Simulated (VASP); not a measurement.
# BaFe2S3: input slips in a magnetic run and what they do

Some runs on the magnet BaFe2S3 get a fault in the input on purpose. Which of them show, and how? The starting structure is a measured crystal structure from the Crystallography Open Database. The reference starts from antiferromagnetic moments, in one pattern that fits into this cell.

Program: VASP 6.6.1. Level of theory: Kohn-Sham DFT with plane waves and PAW; PBEsol. Results are calculated unless marked as measured.

## Step 1: The structure

It takes space group Cmcm (No. 63, orthorhombic). The conventional cell has a = 8.784 Å, b = 11.219 Å, c = 5.286 Å, α = 90.00°, β = 90.00°, γ = 90.00°. Nearest to Ba lie 10 S at 3.29 to 3.92 Å and 4 Fe at 3.92 Å. Nearest to Fe lie 4 S at 2.27 to 2.29 Å. Nearest to S lie 4 Fe at 2.29 Å and 2 Ba at 3.46 Å. Nearest to S lie 2 Fe at 2.27 Å and 4 Ba at 3.29 to 3.92 Å. Farther neighbours and most contacts between anions are not listed.

## Step 2: Reference run

INCAR

```
SYSTEM = BaFe2S3
PREC = Accurate
ENCUT = 400
EDIFF = 1E-06
NELM = 150
ISMEAR = 1
SIGMA = 0.15
LREAL = .FALSE.
ALGO = Normal
GGA = PS
NBANDS = 62
ISPIN = 2
MAGMOM = 0 0 3 -3 3 -3 0 0 0 0 0 0
LMAXMIX = 4
LORBIT = 11
LWAVE = .FALSE.
LCHARG = .FALSE.
KPAR = 8
```

POSCAR

```
BaFe2S3
1.0
    4.3917500000     -5.6095000000      0.0000000000
    4.3917500000      5.6095000000      0.0000000000
    0.0000000000      0.0000000000      5.2860000000
Ba Fe S
2 4 6
Direct
    0.6859000000      0.3141000000      0.7500000000
    0.3141000000      0.6859000000      0.2500000000
    0.8464000000      0.8464000000      0.5000000000
    0.1536000000      0.1536000000      0.0000000000
    0.1536000000      0.1536000000      0.5000000000
    0.8464000000      0.8464000000      0.0000000000
    0.1147000000      0.8853000000      0.7500000000
    0.8853000000      0.1147000000      0.2500000000
    0.4158000000      0.1694000000      0.2500000000
    0.5842000000      0.8306000000      0.7500000000
    0.1694000000      0.4158000000      0.7500000000
    0.8306000000      0.5842000000      0.2500000000
```

KPOINTS

```
Automatic mesh
0
Gamma
4 4 6
0 0 0
```

PAW data sets: Ba_sv, Fe and S (PBE family, release 64).

Launch:

```
$ mpirun -np 8 vasp_std
```

Log:

```text
[banner, memory and clock lines left out]
running    8 mpi-ranks, on    1 nodes
 distrk:  each k-point on    1 cores,    8 groups
 distr:  one band on    1 cores,    1 groups

 POSCAR found type information on POSCAR BaFeS
 POSCAR found :  3 types and      12 ions
|                                                                             |
|           W    W    AA    RRRRR   N    N  II  N    N   GGGG   !!!           |
|           W    W   A  A   R    R  NN   N  II  NN   N  G    G  !!!           |
|           W    W  A    A  R    R  N N  N  II  N N  N  G       !!!           |
|           W WW W  AAAAAA  RRRRR   N  N N  II  N  N N  G  GGG   !            |
|           WW  WW  A    A  R   R   N   NN  II  N   NN  G    G                |
|           W    W  A    A  R    R  N    N  II  N    N   GGGG   !!!           |
|                                                                             |
|     For optimal performance we recommend to set                             |
|       NCORE = 2 up to number-of-cores-per-socket                            |
|     NCORE specifies how many cores store one orbital (NPAR=cpu/NCORE).      |
|     This setting can greatly improve the performance of VASP for DFT.       |
|     The default, NCORE=1 might be grossly inefficient on modern             |
|     multi-core architectures or massively parallel machines. Do your        |
|     Unfortunately you need to use the default for GW and RPA                |
|     calculations (for HF NCORE is supported but not extensively tested      |
|     yet).                                                                   |
|                                                                             |

|                                                                             |
|               ----> ADVICE to this user running VASP <----                  |
|                                                                             |
|     You enforced a specific xc type in the INCAR file but a different       |
|     [... a line on the potential file left out ...]
|     I HOPE YOU KNOW WHAT YOU ARE DOING!                                     |
|                                                                             |

 LDA part: xc-table for (Slater+PW92), standard interpolation
 POSCAR, INCAR and KPOINTS ok, starting setup
 FFT: planning ... GRIDC
 FFT: planning ... GRID_SOFT
 FFT: planning ... GRID
 WAVECAR not read
 entering main loop
       N       E                     dE             d eps       ncg     rms          rms(c)
DAV:   1     0.748542345559E+03    0.74854E+03   -0.29930E+04  6944   0.110E+03
DAV:   2     0.256862298087E+02   -0.72286E+03   -0.68659E+03  7060   0.313E+02
DAV:   3    -0.802671662339E+02   -0.10595E+03   -0.10149E+03  9952   0.132E+02
DAV:   4    -0.866226290615E+02   -0.63555E+01   -0.62842E+01 10088   0.348E+01
DAV:   5    -0.869342216849E+02   -0.31159E+00   -0.31101E+00 11720   0.670E+00    0.311E+01
DAV:   6    -0.103418125625E+03   -0.16484E+02   -0.16630E+02 10576   0.114E+02    0.658E+01
DAV:   7    -0.770292978349E+02    0.26389E+02   -0.78751E+01  9794   0.105E+02    0.135E+01
DAV:   8    -0.788545201658E+02   -0.18252E+01   -0.19147E+01  9576   0.149E+01    0.806E+00
DAV:   9    -0.784864975418E+02    0.36802E+00   -0.11860E+00 10752   0.100E+01    0.311E+00
DAV:  10    -0.784713309036E+02    0.15167E-01   -0.30183E-01 10696   0.269E+00    0.202E+00
DAV:  11    -0.784687655540E+02    0.25653E-02   -0.28765E-02 10472   0.766E-01    0.109E+00
DAV:  12    -0.784686316152E+02    0.13394E-03   -0.52169E-03 10240   0.575E-01    0.500E-01
DAV:  13    -0.784687557698E+02   -0.12415E-03   -0.17837E-03  9160   0.368E-01    0.249E-01
DAV:  14    -0.784688105926E+02   -0.54823E-04   -0.24958E-04 10416   0.112E-01    0.824E-02
DAV:  15    -0.784688148068E+02   -0.42142E-05   -0.11032E-04  9120   0.449E-02    0.315E-02
DAV:  16    -0.784688131923E+02    0.16145E-05   -0.17064E-05 10464   0.275E-02    0.186E-02
DAV:  17    -0.784688134157E+02   -0.22341E-06   -0.35609E-06  7096   0.111E-02
   1 F= -.78468813E+02 E0= -.78477089E+02  d E =0.248269E-01  mag=    -0.0000
```

Elapsed: 2.3 min, on 8 MPI ranks of Intel Xeon Platinum 8488C (Sapphire Rapids), shared host; peak memory 5.1 GiB; 18 min of CPU time.

The logs omit lines about the potential files and the build; timing stands in the text.

OUTCAR, selected parts (step 2):

```text
ion  position               nearest neighbor table
   1  0.686  0.314  0.750-   9 3.29  12 3.29   9 3.29  12 3.29  11 3.35  10 3.35   8 3.46   8 3.46
                             3 3.92   6 3.92   4 3.92   5 3.92
   2  0.314  0.686  0.250-  10 3.29  11 3.29  10 3.29  11 3.29   9 3.35  12 3.35   7 3.46   7 3.46
                             3 3.92   6 3.92   4 3.92   5 3.92
   3  0.846  0.846  0.500-  10 2.27  12 2.27   7 2.29   8 2.29   6 2.64   6 2.64   5 2.70   1 3.92
                             2 3.92
   4  0.154  0.154  0.000-   9 2.27  11 2.27   7 2.29   8 2.29   5 2.64   5 2.64   6 2.70   2 3.92
                             1 3.92
   5  0.154  0.154  0.500-   9 2.27  11 2.27   7 2.29   8 2.29   4 2.64   4 2.64   3 2.70   2 3.92
                             1 3.92
   6  0.846  0.846  0.000-  10 2.27  12 2.27   7 2.29   8 2.29   3 2.64   3 2.64   4 2.70   1 3.92
                             2 3.92
   7  0.115  0.885  0.750-   3 2.29   4 2.29   5 2.29   6 2.29   2 3.46   2 3.46
   8  0.885  0.115  0.250-   3 2.29   4 2.29   5 2.29   6 2.29   1 3.46   1 3.46
   9  0.416  0.169  0.250-   4 2.27   5 2.27   1 3.29   1 3.29   2 3.35
  10  0.584  0.831  0.750-   3 2.27   6 2.27   2 3.29   2 3.29   1 3.35
  11  0.169  0.416  0.750-   4 2.27   5 2.27   2 3.29   2 3.29   1 3.35
  12  0.831  0.584  0.250-   3 2.27   6 2.27   1 3.29   1 3.29   2 3.35

  LATTYP: Found a base centered orthorhombic cell.
 ALAT       =     8.7835000000
 B/A-ratio  =     1.2772812660
 C/A-ratio  =     0.6018102123

 Subroutine GETGRP returns: Found  8 space group operations
 (whereof  4 operations were pure point group operations)

The static configuration has the point symmetry C_2h.
 The point group associated with its full space group is D_2h.

 Found     28 irreducible k-points:

   k-points           NKPTS =     28   k-points in BZ     NKDIM =     28   number of bands    NBANDS=     62

   dimension x,y,z NGX =    48 NGY =   48 NGZ =   36
   dimension x,y,z NGXF=    96 NGYF=   96 NGZF=   72

   ENCUT  =  400.0 eV  29.40 Ry    5.42 a.u.  11.62 11.62  8.62*2*pi/ulx,y,z

   NELECT =      88.0000    total number of electrons

 k-points in reciprocal lattice and weights: Automatic mesh
   0.00000000  0.00000000  0.00000000       0.010
   0.25000000 -0.00000000  0.00000000       0.042
   0.50000000 -0.00000000  0.00000000       0.021
   0.25000000  0.25000000  0.00000000       0.021
   0.50000000  0.25000000  0.00000000       0.042
  -0.25000000  0.25000000  0.00000000       0.021
   0.50000000  0.50000000  0.00000000       0.010
   0.00000000  0.00000000  0.16666667       0.021
   0.25000000 -0.00000000  0.16666667       0.083
[...]
-0.25000000  0.25000000  0.50000000       0.021
   0.50000000  0.50000000  0.50000000       0.010

 average (electrostatic) potential at core
       1 -35.8790       2 -35.8790       3 -45.2186       4 -45.2186       5 -45.2186
       6 -45.2186       7 -88.3587       8 -88.3587       9 -87.3841      10 -87.3841
      11 -87.3841      12 -87.3841

 E-fermi :   4.4130

 spin component 1
 k-point     1 :       0.0000    0.0000    0.0000
  band No.  band energies     occupation
    ...
     41       3.2107      1.00000
     42       3.2474      1.00000
     43       3.7985      1.00000
     44       4.2424      1.03413
     45       4.3247      0.91500
     46       4.5914     -0.03525
     47       4.8419     -0.00020
     48       5.0043     -0.00000
     49       5.0183     -0.00000
     50       5.0643     -0.00000
    ...

 k-point     2 :       0.2500   -0.0000    0.0000
  band No.  band energies     occupation
    ...
     40       3.0457      1.00000
     41       3.2042      1.00000
     42       3.2509      1.00000
     43       3.7851      1.00000
     44       4.2684      1.02093
     45       4.4398      0.35127
     46       4.6182     -0.03287
     47       4.7983     -0.00085
     48       4.8602     -0.00010
     49       4.9341     -0.00001
    ...

 k-point     3 :       0.5000   -0.0000    0.0000
  band No.  band energies     occupation
    ...
     40       2.9580      1.00000
     41       3.2001      1.00000
     42       3.2058      1.00000
     43       3.7725      1.00000
     44       4.2919      0.99197
     45       4.5306      0.01422
     46       4.6231     -0.03174
     47       4.7617     -0.00244
     48       4.7926     -0.00101
     49       4.9344     -0.00001
    ...

 k-point     4 :       0.2500    0.2500    0.0000
  band No.  band energies     occupation
    ...
     40       3.0023      1.00000
     41       3.1222      1.00000
     42       3.3064      1.00000
     43       3.7716      1.00000
     44       4.2997      0.97781
     45       4.5326      0.01065
     46       4.6702     -0.01792
     47       4.6958     -0.01137
     48       4.8279     -0.00033
     49       4.9412     -0.00000
    ...

 k-point     5 :       0.5000    0.2500    0.0000
  band No.  band energies     occupation
    ...
     40       2.9837      1.00000
     41       3.0958      1.00000
     42       3.2874      1.00000
     43       3.7799      1.00000
     44       4.2875      0.99877
     45       4.5441     -0.00662
     46       4.5844     -0.03431
     47       4.6641     -0.01968
     48       4.8286     -0.00032
     49       4.9484     -0.00000
    ...

 k-point     6 :      -0.2500    0.2500    0.0000
  band No.  band energies     occupation
    ...
     40       3.0881      1.00000
     41       3.0999      1.00000
     42       3.2801      1.00000
     43       3.7913      1.00000
     44       4.2758      1.01384
     45       4.4610      0.24393
     46       4.5781     -0.03268
     47       4.7027     -0.00993
     48       4.8811     -0.00005
     49       4.8851     -0.00004
    ...

  Total       -9.9643033     -9.1474719    -10.8932102      0.0000000     -0.0000000      0.0000000
  in kB      -61.2969129    -56.2720514    -67.0112236      0.0000000     -0.0000000      0.0000000
  external PRESSURE =     -61.5267293 kB  Pullay stress =       0.0000000 kB

  energy-cutoff  :      400.00
  volume of cell :      260.45
      direct lattice vectors                 reciprocal lattice vectors
     4.391750000 -5.609500000  0.000000000     0.113849832 -0.089134504  0.000000000
     4.391750000  5.609500000  0.000000000     0.113849832  0.089134504  0.000000000
     0.000000000  0.000000000  5.286000000     0.000000000  0.000000000  0.189178963

 POSITION                                       TOTAL-FORCE (eV/Angst)
 -----------------------------------------------------------------------------------
      4.39175     -2.08561      3.96450         0.000000     -0.097528     -0.000000
      4.39175      2.08561      1.32150         0.000000      0.097528      0.000000
      7.43435      0.00000      2.64300         0.234960      0.000000     -0.000000
      1.34915      0.00000      0.00000        -0.234960      0.000000      0.000000
      1.34915      0.00000      2.64300        -0.234960      0.000000      0.000000
      7.43435      0.00000      0.00000         0.234960      0.000000     -0.000000
      4.39175      4.32268      3.96450         0.000000      1.334746      0.000000
      4.39175     -4.32268      1.32150         0.000000     -1.334746     -0.000000
      2.57005     -1.38218      1.32150        -0.618300      0.560338     -0.000000
      6.21345      1.38218      3.96450         0.618300     -0.560338      0.000000
      2.57005      1.38218      3.96450        -0.618300     -0.560338      0.000000
      6.21345     -1.38218      1.32150         0.618300      0.560338     -0.000000
 -----------------------------------------------------------------------------------
    total drift:                                0.000000      0.000000     -0.000000

  FREE ENERGIE OF THE ION-ELECTRON SYSTEM (eV)
  ---------------------------------------------------
  free  energy   TOTEN  =       -78.4688134157 eV

  energy  without entropy=      -78.4936403121  energy(sigma->0) =      -78.47708905

 total charge
# of ion       s       p       d       tot
------------------------------------------
    1        1.991   5.593   0.234   7.817
    2        1.991   5.593   0.234   7.817
    3        0.399   0.505   6.301   7.205
    4        0.399   0.505   6.301   7.205
    5        0.399   0.505   6.301   7.205
    6        0.399   0.505   6.301   7.205
    7        1.331   2.315   0.000   3.646
    8        1.331   2.315   0.000   3.646
    9        1.326   2.360   0.000   3.687
   10        1.326   2.360   0.000   3.687
   11        1.326   2.360   0.000   3.687
   12        1.326   2.360   0.000   3.687
--------------------------------------------------
tot         13.547  27.276  25.671  66.493

 magnetization (x)
# of ion       s       p       d       tot
------------------------------------------
    1        0.000   0.000   0.000   0.000
    2        0.000   0.000   0.000   0.000
    3        0.012   0.035   2.289   2.336
    4       -0.012  -0.035  -2.289  -2.336
    5        0.012   0.035   2.289   2.336
    6       -0.012  -0.035  -2.289  -2.336
    7        0.000   0.000   0.000   0.000
    8        0.000   0.000   0.000   0.000
    9        0.000   0.000   0.000   0.000
   10        0.000   0.000   0.000   0.000
   11        0.000   0.000   0.000   0.000
   12        0.000   0.000   0.000   0.000
--------------------------------------------------
tot          0.000   0.000   0.000   0.000

[... 1 further part left out ...]
```

The run shows no gap at this level; if that holds and bands cross the Fermi level widely, this k-mesh is coarse for it. The PAW data sets were made with PBE, which is usual practice but a small mismatch for other functionals. At this level the cell is under a tension of 6.2 GPa, so at these settings it is away from equilibrium.

Reference: the moments inside the Fe spheres have a mean size of 2.34 μB, and the cell carries 0.00 μB, with no gap.

## Step 3: Run with too few electronic steps

A slip made on purpose: too few electronic steps. Against step 2 the input has NELM = 5.

INCAR: that of step 2 with these lines changed.

```diff
@@ -4,3 +4,3 @@
 EDIFF = 1E-06
-NELM = 150
+NELM = 5
 ISMEAR = 1
```

POSCAR is that of step 2.

KPOINTS is that of step 2.

Launch:

```
$ mpirun -np 8 vasp_std
```

Log:

```text
[banner, memory and clock lines left out]
running    8 mpi-ranks, on    1 nodes
[...]
[... a notice as in an earlier step ...]

 [... a notice as in an earlier step ...]

 LDA part: xc-table for (Slater+PW92), standard interpolation
 POSCAR, INCAR and KPOINTS ok, starting setup
[...]
entering main loop
       N       E                     dE             d eps       ncg     rms          rms(c)
[... 4 cycles as in an earlier step ...]
DAV:   5    -0.869342216849E+02   -0.31159E+00   -0.31101E+00 11720   0.670E+00
|                                                                             |
|           W    W    AA    RRRRR   N    N  II  N    N   GGGG   !!!           |
|           W    W   A  A   R    R  NN   N  II  NN   N  G    G  !!!           |
|           W    W  A    A  R    R  N N  N  II  N N  N  G       !!!           |
|           W WW W  AAAAAA  RRRRR   N  N N  II  N  N N  G  GGG   !            |
|           WW  WW  A    A  R   R   N   NN  II  N   NN  G    G                |
|           W    W  A    A  R    R  N    N  II  N    N   GGGG   !!!           |
|                                                                             |
|     The electronic self-consistency was not achieved in the given           |
|     number of steps (NELM). The forces and other quantities evaluated       |
|     might not be reliable so examine the results carefully. If you find     |
|     spurious results, we suggest increasing NELM, if you were close to      |
|     convergence or switching to a different ALGO or adjusting the           |
|     density mixing parameters otherwise.                                    |
|                                                                             |

   1 F= -.86934222E+02 E0= -.86930771E+02  d E =-.103519E-01  mag=     0.0000
```

The job ended after 28 s (8 MPI ranks; peak memory 4.8 GiB).

OUTCAR, selected parts (step 3):

```text
  Total     -200.5498039   -215.9467468   -176.0216239      0.0000000      0.0000000      0.0000000
  in kB    -1233.7123361  -1328.4289502  -1082.8235409      0.0000000      0.0000000      0.0000000
  external PRESSURE =   -1214.9882757 kB  Pullay stress =       0.0000000 kB

 POSITION                                       TOTAL-FORCE (eV/Angst)
 -----------------------------------------------------------------------------------
      4.39175     -2.08561      3.96450         0.000000     -0.498986      0.000000
      4.39175      2.08561      1.32150         0.000000      0.498986     -0.000000
      7.43435      0.00000      2.64300         0.336753     -0.000000     -0.000000
      1.34915      0.00000      0.00000        -0.336753     -0.000000     -0.000000
      1.34915      0.00000      2.64300        -0.336753     -0.000000      0.000000
      7.43435      0.00000      0.00000         0.336753     -0.000000      0.000000
      4.39175      4.32268      3.96450         0.000000      0.005322      0.000000
      4.39175     -4.32268      1.32150         0.000000     -0.005322      0.000000
      2.57005     -1.38218      1.32150         0.178073     -0.381937     -0.000000
      6.21345      1.38218      3.96450        -0.178073      0.381937     -0.000000
      2.57005      1.38218      3.96450         0.178073      0.381937     -0.000000
      6.21345     -1.38218      1.32150        -0.178073     -0.381937      0.000000
 -----------------------------------------------------------------------------------
    total drift:                               -0.000000      0.000000     -0.000000

  FREE ENERGIE OF THE ION-ELECTRON SYSTEM (eV)
  ---------------------------------------------------
  free  energy   TOTEN  =       -86.9342216849 eV

  energy  without entropy=      -86.9238698219  energy(sigma->0) =      -86.93077106

 magnetization (x)
# of ion       s       p       d       tot
------------------------------------------
    1        0.000   0.000   0.000   0.000
    2        0.000   0.000   0.000   0.000
    3        0.019   0.042   2.470   2.531
    4       -0.019  -0.042  -2.470  -2.531
    5        0.019   0.042   2.470   2.531
    6       -0.019  -0.042  -2.470  -2.531
    7        0.000   0.000   0.000   0.000
    8        0.000   0.000   0.000   0.000
    9        0.000   0.000   0.000   0.000
   10        0.000   0.000   0.000   0.000
   11        0.000   0.000   0.000   0.000
   12        0.000   0.000   0.000   0.000
--------------------------------------------------
tot          0.000   0.000   0.000   0.000

[... 2 parts as in an earlier step ...]

[... 1 further part left out ...]
[key lines of the parts left out:]
E-fermi :   5.8718
```

The electronic loop didn't reach EDIFF within its 5 cycles (NELM).

(Continued in part 2 of 2.)

[Lines on the potential files, build, host, timing and source positions are cut from VASP's logs without a mark.]

[Logs are printed without paths, hosts, clocks, repeated set-up lines and the standing remarks that a program may print on its own settings, such as how far it seeks lower states.]

[Hosts, paths, dates, database ids (printed as entryN), source tags and the programs' standing remarks are cut or masked in the printed files.]
